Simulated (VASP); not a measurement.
# TlBr (Pm-3m): band edges, masses and strain, part 2 of 2

Wanted: where the band edges of TlBr lie, how heavy the carriers are and how strain moves the gap. The start is a cell from a database of measured crystal structures.

VASP 6.6.1, plane waves and PAW; the level of theory is named at each step.

So far, least gap on mesh and path (eV): step 3 (bands on a dense mesh, PBE) 1.86; step 5 (bands with spin-orbit coupling, PBE, spin-orbit coupling) 1.35; step 8 (bands on the mesh of the strain series, PBE) 1.86.

### 9. Strained cell, atoms relaxed, strain hydrostatic -0.5 %

Strain can move atoms inside the cell where symmetry leaves them free, so a relaxation comes before the gap is read.

The input, INCAR:

```
SYSTEM = TlBr
PREC = Accurate
ENCUT = 400
EDIFF = 1E-06
NELM = 100
ISMEAR = 0
SIGMA = 0.02
LREAL = .FALSE.
ALGO = Normal
GGA = PE
NBANDS = 16
LORBIT = 11
LWAVE = .FALSE.
LCHARG = .FALSE.
KPAR = 4
IBRION = 2
NSW = 30
ISIF = 2
EDIFFG = -0.003
```

The input, POSCAR:

```
TlBr
1.0
    3.9601000000      0.0000000000      0.0000000000
    0.0000000000      3.9601000000      0.0000000000
    0.0000000000      0.0000000000      3.9601000000
Tl Br
1 1
Direct
    0.0000000000      0.0000000000      0.0000000000
    0.5000000000      0.5000000000      0.5000000000
```

The input, KPOINTS:

```
Automatic mesh
0
Gamma
8 8 8
0 0 0
```

The projector-augmented-wave data sets are Tl_d and Br (PBE family, release 64).

Launch:

```sh
mpirun -np 4 vasp_std
```

Elapsed: 9.4 s, on 4 MPI ranks of AMD EPYC 7R43, shared host; peak memory 0.54 GiB.

The forces vanish from the start, and no atom moves.

This step gave:

* bands: 16
* free energy (TOTEN): -5.524 eV
* Fermi energy: 2.699 eV
* pressure: 1.551 GPa
* gap on the k-mesh: 1.820 eV
* least direct gap on the k-mesh: 1.820 eV

### 10. Bands of the strained cell, strain hydrostatic -0.5 %

The gap is read at the strained, relaxed geometry.

INCAR, as its differences from that of step 9:

```diff
@@ -10,3 +10,3 @@
 GGA = PE
-NBANDS = 16
+NBANDS = 22
 LORBIT = 11
@@ -15,5 +15,2 @@
 KPAR = 4
-IBRION = 2
-NSW = 30
 ISIF = 2
-EDIFFG = -0.003
```

POSCAR is that of step 9.

KPOINTS is that of step 9.

The input, KPOINTS_OPT:

```
Line mode
16
Line-mode
Reciprocal
  0.00000000   0.00000000   0.00000000 GAMMA
  0.00000000   0.50000000   0.00000000 X

  0.00000000   0.50000000   0.00000000 X
  0.50000000   0.50000000   0.00000000 M

  0.50000000   0.50000000   0.00000000 M
  0.00000000   0.00000000   0.00000000 GAMMA

  0.00000000   0.00000000   0.00000000 GAMMA
  0.50000000   0.50000000   0.50000000 R

  0.50000000   0.50000000   0.50000000 R
  0.00000000   0.50000000   0.00000000 X

  0.50000000   0.50000000   0.00000000 M
  0.50000000   0.50000000   0.50000000 R
```

Launch:

```sh
mpirun -np 4 vasp_std
```

Elapsed: 30 s, on 4 MPI ranks; peak memory 0.6 GiB; 1.9 min of CPU time.

Numbers from this step:

- bands: 22
- Fermi energy: 2.714 eV
- pressure: 1.552 GPa
- least gap on mesh and path: 1.820 eV
- least direct gap on mesh and path: 1.820 eV

Electronic bands along the path, in eV, zero at the valence-band top; v1 is the highest filled band, c1 the lowest empty one:

```
          point     v4     v3     v2     v1    c1    c2    c3     c4
              Γ  -4.69  -1.37  -1.37  -1.37  6.97  6.97  7.28   7.28
0.47 of the way  -5.12  -1.15  -1.15  -1.02  4.31  6.59  6.59   7.30
              X  -5.63  -0.85  -0.85   0.00  1.82  5.76  5.76   7.95
0.53 of the way  -5.01  -2.29  -1.29  -0.81  3.53  5.08  6.48   8.64
              M  -3.78  -3.04  -3.04  -0.77  4.89  4.89  7.43   7.69
0.47 of the way  -5.04  -2.36  -0.94  -0.46  3.53  5.39  6.51   8.71
              Γ  -4.69  -1.37  -1.37  -1.37  6.97  6.97  7.28   7.28
0.47 of the way  -4.87  -1.89  -1.89  -0.46  4.67  4.67  4.83   9.77
              R  -2.75  -2.00  -2.00  -2.00  2.08  2.08  2.08  12.91
0.47 of the way  -4.40  -2.19  -1.56  -1.54  3.28  3.60  5.57   9.82
              X  -5.63  -0.85  -0.85   0.00  1.82  5.76  5.76   7.95
      jump to M  -3.78  -3.04  -3.04  -0.77  4.89  4.89  7.43   7.69
0.53 of the way  -3.31  -2.54  -2.54  -1.51  3.25  3.25  3.88   9.97
              R  -2.75  -2.00  -2.00  -2.00  2.08  2.08  2.08  12.91
```

Of the projections kept (Tl, Br), the largest for each band there; the rest of the weight can lie on other orbitals:

```
point       v4       v3       v2       v1       c1       c2       c3       c4
    Γ  Tl 0.88  Br 0.96  Br 0.96  Br 0.96  Br 0.55  Br 0.55  Tl 0.78  Tl 0.78
    X  Tl 0.77  Br 0.98  Br 0.98  Br 0.63  Tl 0.77  Tl 0.90  Tl 0.90  Br 1.00
    M  Tl 0.99  Br 0.89  Br 0.89  Br 1.00  Tl 0.55  Tl 0.55  Tl 1.00  Br 0.66
    Γ  Tl 0.88  Br 0.96  Br 0.96  Br 0.96  Br 0.55  Br 0.55  Tl 0.78  Tl 0.78
    R  Tl 1.00  Br 0.94  Br 0.94  Br 0.94  Tl 0.91  Tl 0.91  Tl 0.91  Br 0.72
    X  Tl 0.77  Br 0.98  Br 0.98  Br 0.63  Tl 0.77  Tl 0.90  Tl 0.90  Br 1.00
```

On this path the gap is direct, 1.82 eV, with the valence top at X and the conduction bottom at X.

### 11. Strained cell, atoms relaxed, strain hydrostatic 0.5 %

INCAR, as its differences from that of step 10:

```diff
@@ -10,3 +10,3 @@
 GGA = PE
-NBANDS = 22
+NBANDS = 16
 LORBIT = 11
@@ -15,2 +15,5 @@
 KPAR = 4
+IBRION = 2
+NSW = 30
 ISIF = 2
+EDIFFG = -0.003
```

The input, POSCAR:

```
TlBr
1.0
    3.9999000000      0.0000000000      0.0000000000
    0.0000000000      3.9999000000      0.0000000000
    0.0000000000      0.0000000000      3.9999000000
Tl Br
1 1
Direct
    0.0000000000      0.0000000000      0.0000000000
    0.5000000000      0.5000000000      0.5000000000
```

KPOINTS is that of step 10.

Launch:

```sh
mpirun -np 4 vasp_std
```

The job ended after 11 s (4 MPI ranks; peak memory 0.55 GiB; 41 s of CPU time).

The forces vanish from the start, and no atom moves.

### 12. Bands of the strained cell, strain hydrostatic 0.5 %

INCAR, as its differences from that of step 11:

```diff
@@ -10,3 +10,3 @@
 GGA = PE
-NBANDS = 16
+NBANDS = 22
 LORBIT = 11
@@ -15,5 +15,2 @@
 KPAR = 4
-IBRION = 2
-NSW = 30
 ISIF = 2
-EDIFFG = -0.003
```

POSCAR is that of step 11.

KPOINTS is that of step 11.

KPOINTS_OPT is that of step 10.

Launch:

```sh
mpirun -np 4 vasp_std
```

Elapsed: 34 s, on 4 MPI ranks; peak memory 0.61 GiB.

Electronic bands along the path, in eV, zero at the valence-band top; v1 is the highest filled band, c1 the lowest empty one:

```
          point     v4     v3     v2     v1    c1    c2    c3     c4
              Γ  -4.61  -1.24  -1.24  -1.24  7.06  7.06  7.18   7.18
0.53 of the way  -5.08  -0.98  -0.98  -0.82  3.86  6.40  6.40   7.48
              X  -5.44  -0.75  -0.75   0.00  1.90  5.77  5.77   8.06
0.47 of the way  -4.98  -1.91  -0.96  -0.72  3.27  5.15  6.31   8.68
              M  -3.72  -2.82  -2.82  -0.67  4.86  4.86  7.34   7.71
0.53 of the way  -4.93  -2.01  -0.90  -0.32  3.77  5.50  6.49   8.54
              Γ  -4.61  -1.24  -1.24  -1.24  7.06  7.06  7.18   7.18
0.47 of the way  -4.74  -1.73  -1.73  -0.42  4.69  4.69  4.81   9.81
              R  -2.76  -1.84  -1.84  -1.84  2.21  2.21  2.21  12.74
0.53 of the way  -4.53  -1.93  -1.31  -1.25  3.64  3.69  6.05   9.77
              X  -5.44  -0.75  -0.75   0.00  1.90  5.77  5.77   8.06
      jump to M  -3.72  -2.82  -2.82  -0.67  4.86  4.86  7.34   7.71
0.47 of the way  -3.37  -2.45  -2.45  -1.26  3.58  3.58  4.38   9.45
              R  -2.76  -1.84  -1.84  -1.84  2.21  2.21  2.21  12.74
```

Of the projections kept (Tl, Br), the largest for each band there; the rest of the weight can lie on other orbitals:

```
point       v4       v3       v2       v1       c1       c2       c3       c4
    Γ  Tl 0.89  Br 0.96  Br 0.96  Br 0.96  Br 0.55  Br 0.55  Tl 0.79  Tl 0.79
    X  Tl 0.78  Br 0.98  Br 0.98  Br 0.64  Tl 0.78  Tl 0.90  Tl 0.90  Br 1.00
    M  Tl 0.99  Br 0.89  Br 0.89  Br 1.00  Tl 0.56  Tl 0.56  Tl 1.00  Br 0.65
    Γ  Tl 0.89  Br 0.96  Br 0.96  Br 0.96  Br 0.55  Br 0.55  Tl 0.79  Tl 0.79
    R  Tl 1.00  Br 0.95  Br 0.95  Br 0.95  Tl 0.92  Tl 0.92  Tl 0.92  Br 0.72
    X  Tl 0.78  Br 0.98  Br 0.98  Br 0.64  Tl 0.78  Tl 0.90  Tl 0.90  Br 1.00
```

The path shows a direct gap of 1.90 eV (valence top at X, conduction bottom at X).

### 13. Strained cell, atoms relaxed, strain along x -0.5 %

INCAR, as its differences from that of step 12:

```diff
@@ -10,3 +10,3 @@
 GGA = PE
-NBANDS = 22
+NBANDS = 16
 LORBIT = 11
@@ -15,2 +15,5 @@
 KPAR = 4
+IBRION = 2
+NSW = 30
 ISIF = 2
+EDIFFG = -0.003
```

The input, POSCAR:

```
TlBr
1.0
    3.9601000000      0.0000000000      0.0000000000
    0.0000000000      3.9800000000      0.0000000000
    0.0000000000      0.0000000000      3.9800000000
Tl Br
1 1
Direct
    0.0000000000      0.0000000000      0.0000000000
    0.5000000000      0.5000000000      0.5000000000
```

KPOINTS is that of step 12.

Launch:

```sh
mpirun -np 4 vasp_std
```

Run time: 22 s. Hardware: 4 MPI ranks; peak memory 0.64 GiB.

The run keeps the 16 symmetry operations of its start, so it cannot find a distortion of lower symmetry.

The forces vanish from the start, and no atom moves.

### 14. Bands of the strained cell, strain along x -0.5 %

INCAR, as its differences from that of step 13:

```diff
@@ -10,3 +10,3 @@
 GGA = PE
-NBANDS = 16
+NBANDS = 22
 LORBIT = 11
@@ -15,5 +15,2 @@
 KPAR = 4
-IBRION = 2
-NSW = 30
 ISIF = 2
-EDIFFG = -0.003
```

POSCAR is that of step 13.

KPOINTS is that of step 13.

The input, KPOINTS_OPT:

```
Line mode
16
Line-mode
Reciprocal
  0.00000000   0.00000000   0.00000000 GAMMA
  0.00000000   0.00000000   0.50000000 X

  0.00000000   0.00000000   0.50000000 X
  0.00000000   0.50000000   0.50000000 M

  0.00000000   0.50000000   0.50000000 M
  0.00000000   0.00000000   0.00000000 GAMMA

  0.00000000   0.00000000   0.00000000 GAMMA
  0.50000000   0.00000000   0.00000000 Z

  0.50000000   0.00000000   0.00000000 Z
  0.50000000   0.00000000   0.50000000 R

  0.50000000   0.00000000   0.50000000 R
  0.50000000   0.50000000   0.50000000 A

  0.50000000   0.50000000   0.50000000 A
  0.50000000   0.00000000   0.00000000 Z

  0.00000000   0.00000000   0.50000000 X
  0.50000000   0.00000000   0.50000000 R

  0.00000000   0.50000000   0.50000000 M
  0.50000000   0.50000000   0.50000000 A
```

Launch:

```sh
mpirun -np 4 vasp_std
```

Elapsed: 54 s, on 4 MPI ranks; peak memory 0.82 GiB.

Within 0.02 Å the cell has space group Pm-3m; at a tight tolerance a small distortion makes it P4/mmm.

The electronic bands at the labelled points (eV, zero at the valence-band top; v1 is the highest filled band, c1 the lowest empty one):

```
          point     v4     v3     v2     v1    c1    c2    c3     c4
              Γ  -4.67  -1.34  -1.34  -1.30  6.98  7.02  7.23   7.23
0.47 of the way  -5.09  -1.13  -1.09  -0.99  4.30  6.54  6.61   7.33
              X  -5.58  -0.84  -0.81   0.00  1.85  5.73  5.81   7.99
0.47 of the way  -5.11  -2.03  -1.01  -0.77  3.27  5.15  6.36   8.64
              M  -3.78  -2.97  -2.97  -0.72  4.89  4.89  7.43   7.71
0.53 of the way  -5.03  -2.14  -0.95  -0.36  3.73  5.52  6.55   8.49
              Γ  -4.67  -1.34  -1.34  -1.30  6.98  7.02  7.23   7.23
0.53 of the way  -5.17  -1.07  -1.07  -0.88  3.86  6.40  6.40   7.40
              Z  -5.55  -0.83  -0.83  -0.01  1.82  5.75  5.75   7.98
0.47 of the way  -5.09  -2.03  -1.01  -0.79  3.23  5.16  6.30   8.63
              R  -3.75  -2.97  -2.96  -0.75  4.84  4.88  7.38   7.68
0.47 of the way  -3.40  -2.59  -2.58  -1.35  3.52  3.55  4.35   9.46
              A  -2.76  -1.96  -1.94  -1.94  2.10  2.13  2.13  12.82
0.53 of the way  -4.62  -2.05  -1.40  -1.31  3.60  3.64  6.09   9.76
              Z  -5.55  -0.83  -0.83  -0.01  1.82  5.75  5.75   7.98
      jump to X  -5.58  -0.84  -0.81   0.00  1.85  5.73  5.81   7.99
0.53 of the way  -4.96  -2.23  -1.26  -0.79  3.54  5.06  6.44   8.66
              R  -3.75  -2.97  -2.96  -0.75  4.84  4.88  7.38   7.68
      jump to M  -3.78  -2.97  -2.97  -0.72  4.89  4.89  7.43   7.71
0.47 of the way  -3.42  -2.58  -2.58  -1.34  3.56  3.56  4.36   9.52
              A  -2.76  -1.96  -1.94  -1.94  2.10  2.13  2.13  12.82
```

Of the projections kept (Tl, Br), the largest for each band there; the rest of the weight can lie on other orbitals:

```
point       v4       v3       v2       v1       c1       c2       c3       c4
    Γ  Tl 0.88  Br 0.96  Br 0.96  Br 0.96  Br 0.55  Br 0.55  Tl 0.78  Tl 0.78
    X  Tl 0.78  Br 0.98  Br 0.98  Br 0.63  Tl 0.78  Tl 0.90  Tl 0.90  Br 1.00
    M  Tl 0.99  Br 0.89  Br 0.89  Br 1.00  Tl 0.55  Tl 0.55  Tl 1.00  Br 0.66
    Γ  Tl 0.88  Br 0.96  Br 0.96  Br 0.96  Br 0.55  Br 0.55  Tl 0.78  Tl 0.78
    Z  Tl 0.77  Br 0.98  Br 0.98  Br 0.63  Tl 0.78  Tl 0.90  Tl 0.90  Br 1.00
    R  Tl 0.99  Br 0.89  Br 0.89  Br 1.00  Tl 0.55  Tl 0.56  Tl 1.00  Br 0.65
```

### 15. Strained cell, atoms relaxed, strain along x 0.5 %

INCAR, as its differences from that of step 14:

```diff
@@ -10,3 +10,3 @@
 GGA = PE
-NBANDS = 22
+NBANDS = 16
 LORBIT = 11
@@ -15,2 +15,5 @@
 KPAR = 4
+IBRION = 2
+NSW = 30
 ISIF = 2
+EDIFFG = -0.003
```

POSCAR, as its differences from that of step 14:

```diff
@@ -2,3 +2,3 @@
 1.0
-    3.9601000000      0.0000000000      0.0000000000
+    3.9999000000      0.0000000000      0.0000000000
     0.0000000000      3.9800000000      0.0000000000
```

KPOINTS is that of step 14.

Launch:

```sh
mpirun -np 4 vasp_std
```

The job ended after 22 s (4 MPI ranks; peak memory 0.65 GiB; 82 s of CPU time).

The forces vanish from the start, and no atom moves.

### 16. Bands of the strained cell, strain along x 0.5 %

INCAR, as its differences from that of step 15:

```diff
@@ -10,3 +10,3 @@
 GGA = PE
-NBANDS = 16
+NBANDS = 22
 LORBIT = 11
@@ -15,5 +15,2 @@
 KPAR = 4
-IBRION = 2
-NSW = 30
 ISIF = 2
-EDIFFG = -0.003
```

POSCAR is that of step 15.

KPOINTS is that of step 15.

KPOINTS_OPT is that of step 14.

Launch:

```sh
mpirun -np 4 vasp_std
```

Wall time 53 s (4 MPI ranks); peak memory 0.89 GiB; 3.4 min of CPU time.

The run ends at a pressure of 1.02 GPa.

### 17. Deformation of the gap

This step: gap under strain, PBE; plane waves and PAW (VASP 6.6.1).

The slopes are differences of the gaps above.

This step runs nothing: it gathers the runs above.

Linear strain along the axis, or along all three; slopes differ where strain splits an edge or moves it to another point. Gap under strain:

```
     strain  gap at -0.5 % (eV)  gap unstrained (eV)  gap at +0.5 % (eV)  slope under compression (eV per unit strain)  slope under tension (eV per unit strain)
hydrostatic               1.821                1.861               1.901                                          8.18                                       7.9
    along x               1.823                1.861               1.855                                          7.64                                     -1.22
```

### 18. Orbitals for bands with HSE06

This step: PBE; plane waves and PAW (Tl_d, Br) (VASP 6.6.1).

The hybrid starts from PBE orbitals, which saves many expensive cycles.

The input, INCAR:

```
SYSTEM = TlBr
PREC = Accurate
ENCUT = 400
EDIFF = 1E-05
NELM = 100
ISMEAR = 0
SIGMA = 0.02
LREAL = .FALSE.
ALGO = Normal
GGA = PE
NBANDS = 16
LORBIT = 11
LWAVE = .TRUE.
LCHARG = .FALSE.
KPAR = 4
```

POSCAR, as its differences from that of step 16:

```diff
@@ -2,3 +2,3 @@
 1.0
-    3.9999000000      0.0000000000      0.0000000000
+    3.9800000000      0.0000000000      0.0000000000
     0.0000000000      3.9800000000      0.0000000000
```

The input, KPOINTS:

```
Automatic mesh
0
Gamma
4 4 4
0 0 0
```

Launch:

```sh
mpirun -np 4 vasp_std
```

Wall time 5.2 s (4 MPI ranks); peak memory 0.48 GiB.

A gap read on the k-mesh alone can miss the band edges.

This step gave:

```yaml
scf_cycles: 11
bands: 16
irreducible_k_points: 10
symmetry_operations: 48
free_energy_toten: -5.520 eV
fermi_energy: 2.536 eV
pressure: 1.295 GPa
conduction_bottom_at_k: 0.5, 0, 0
least_direct_gap_at_k: 0.5, 0, 0
least_direct_gap_on_the_k_mesh: 1.855 eV
```

At this level the gap is 1.85 eV on the k-mesh of the self-consistent run, which can miss the band edges.

### 19. Bands with HSE06

This step: HSE06; plane waves and PAW (Tl_d, Br) (VASP 6.6.1).

A quarter of screened exact exchange corrects much of the semilocal gap error; its cost forces a coarser mesh.

The input, INCAR:

```
SYSTEM = TlBr
PREC = Accurate
ENCUT = 400
EDIFF = 1E-06
NELM = 100
ISMEAR = 0
SIGMA = 0.02
LREAL = .FALSE.
ALGO = Normal
LHFCALC = .TRUE.
AEXX = 0.25
GGA = PE
HFSCREEN = 0.2
LASPH = .TRUE.
NBANDS = 16
PRECFOCK = Fast
LORBIT = 11
LWAVE = .FALSE.
LCHARG = .FALSE.
KPAR = 4
ISIF = 2
```

POSCAR is that of step 18.

KPOINTS is that of step 18.

The input, KPOINTS_OPT:

```
Line mode
8
Line-mode
Reciprocal
  0.00000000   0.00000000   0.00000000 GAMMA
  0.00000000   0.50000000   0.00000000 X

  0.00000000   0.50000000   0.00000000 X
  0.50000000   0.50000000   0.00000000 M

  0.50000000   0.50000000   0.00000000 M
  0.00000000   0.00000000   0.00000000 GAMMA

  0.00000000   0.00000000   0.00000000 GAMMA
  0.50000000   0.50000000   0.50000000 R

  0.50000000   0.50000000   0.50000000 R
  0.00000000   0.50000000   0.00000000 X

  0.50000000   0.50000000   0.00000000 M
  0.50000000   0.50000000   0.50000000 R
```

The run starts from files that an earlier step left in the folder.

Launch:

```sh
mpirun -np 4 vasp_std
```

Elapsed: 6.2 min, on 4 MPI ranks; peak memory 0.93 GiB.

The k-mesh is coarse for exact exchange; levels may shift by about 0.1 eV on a finer one. The PAW data sets were made with PBE, which is usual practice but a small mismatch for other functionals.

This step gave:

| Property | Result |
| --- | --- |
| SCF cycles | 9 |
| free energy (TOTEN) | -6.599 eV |
| Fermi energy | 1.976 eV |
| pressure | 0.9340 GPa |
| least gap on mesh and path | 2.569 eV |
| least direct gap on mesh and path | 2.569 eV |
| valence top at k | 0, 0.5, 0 |
| conduction bottom at k | 0, 0.5, 0 |
| least direct gap at k | 0, 0.5, 0 |

Electronic bands along the path, in eV, zero at the valence-band top; v1 is the highest filled band, c1 the lowest empty one:

```
          point     v4     v3     v2     v1    c1    c2    c3     c4
              Γ  -4.83  -1.61  -1.61  -1.61  7.85  7.85  8.32   8.32
0.43 of the way  -5.32  -1.42  -1.42  -1.19  5.42  7.67  7.67   8.15
              X  -6.01  -1.09  -1.09   0.00  2.57  6.71  6.71   8.91
0.43 of the way  -5.56  -2.18  -1.05  -0.92  3.84  6.10  7.21   9.57
              M  -3.85  -3.34  -3.34  -0.99  5.76  5.76  8.50   8.60
0.43 of the way  -5.28  -2.73  -1.14  -0.66  4.32  6.22  7.52   9.77
              Γ  -4.83  -1.61  -1.61  -1.61  7.85  7.85  8.32   8.32
0.43 of the way  -5.19  -2.10  -2.10  -0.42  5.63  5.81  5.81  10.57
              R  -2.74  -2.31  -2.31  -2.31  2.84  2.84  2.84  14.02
0.57 of the way  -5.12  -2.25  -1.63  -1.27  4.34  4.66  7.32  10.58
              X  -6.01  -1.09  -1.09   0.00  2.57  6.71  6.71   8.91
      jump to M  -3.85  -3.34  -3.34  -0.99  5.76  5.76  8.50   8.60
0.43 of the way  -3.51  -2.99  -2.99  -1.56  4.50  4.50  5.52  10.22
              R  -2.74  -2.31  -2.31  -2.31  2.84  2.84  2.84  14.02
```

Of the projections kept (Tl, Br), the largest for each band there; the rest of the weight can lie on other orbitals:

```
point       v4       v3       v2       v1       c1       c2       c3       c4
    Γ  Tl 0.88  Br 0.96  Br 0.96  Br 0.96  Br 0.55  Br 0.55  Tl 0.79  Tl 0.79
    X  Tl 0.74  Br 0.98  Br 0.98  Br 0.60  Tl 0.77  Tl 0.90  Tl 0.90  Br 1.00
    M  Tl 0.99  Br 0.90  Br 0.90  Br 1.00  Tl 0.57  Tl 0.57  Tl 1.00  Br 0.66
    Γ  Tl 0.88  Br 0.96  Br 0.96  Br 0.96  Br 0.55  Br 0.55  Tl 0.79  Tl 0.79
    R  Tl 1.00  Br 0.95  Br 0.95  Br 0.95  Tl 0.91  Tl 0.91  Tl 0.91  Br 0.73
    X  Tl 0.74  Br 0.98  Br 0.98  Br 0.60  Tl 0.77  Tl 0.90  Tl 0.90  Br 1.00
```

At this level the gap is 2.57 eV.

### 20. Summary of results

* gap, PBE: 1.86 eV
* gap with spin-orbit coupling: 1.35 eV
* gap, HSE06 without spin-orbit coupling: 2.57 eV
* electron masses, over edge bands and x, y, z, with spin-orbit coupling: 0.30 to 0.30 electron masses
* hole masses, over edge bands and x, y, z, with spin-orbit coupling: 0.26 to 0.44 electron masses
* mean electronic dielectric constant: 6.04

In words: In this Pm-3m structure, which need not be the stable phase, the PBE gap is 1.86 eV and direct. Spin-orbit coupling changes the gap by -0.51 eV. HSE06, on a coarser mesh, gives 2.57 eV, 0.71 eV more. The two step lengths give masses within 1 % of each other, so the edges are near parabolic along x, y and z; other directions were not tested. Stretching all axes by 0.5 % moves the gap by +40 meV. Where a small direct gap sets a mass, a semilocal functional that makes the gap too small makes the mass too light; phonons, excitons and temperature are left out.

[Lines on the potential files, build, host, timing and source positions are cut from VASP's logs without a mark.]

[Logs are printed without paths, hosts, clocks, repeated set-up lines and the standing remarks that a program may print on its own settings, such as how far it seeks lower states.]

[Hosts, paths, dates, database ids (printed as entryN), source tags and the programs' standing remarks are cut or masked in the printed files.]

[In band tables of VASP the shares of atoms and orbitals are scaled to a sum of 1 inside the atoms' spheres.]
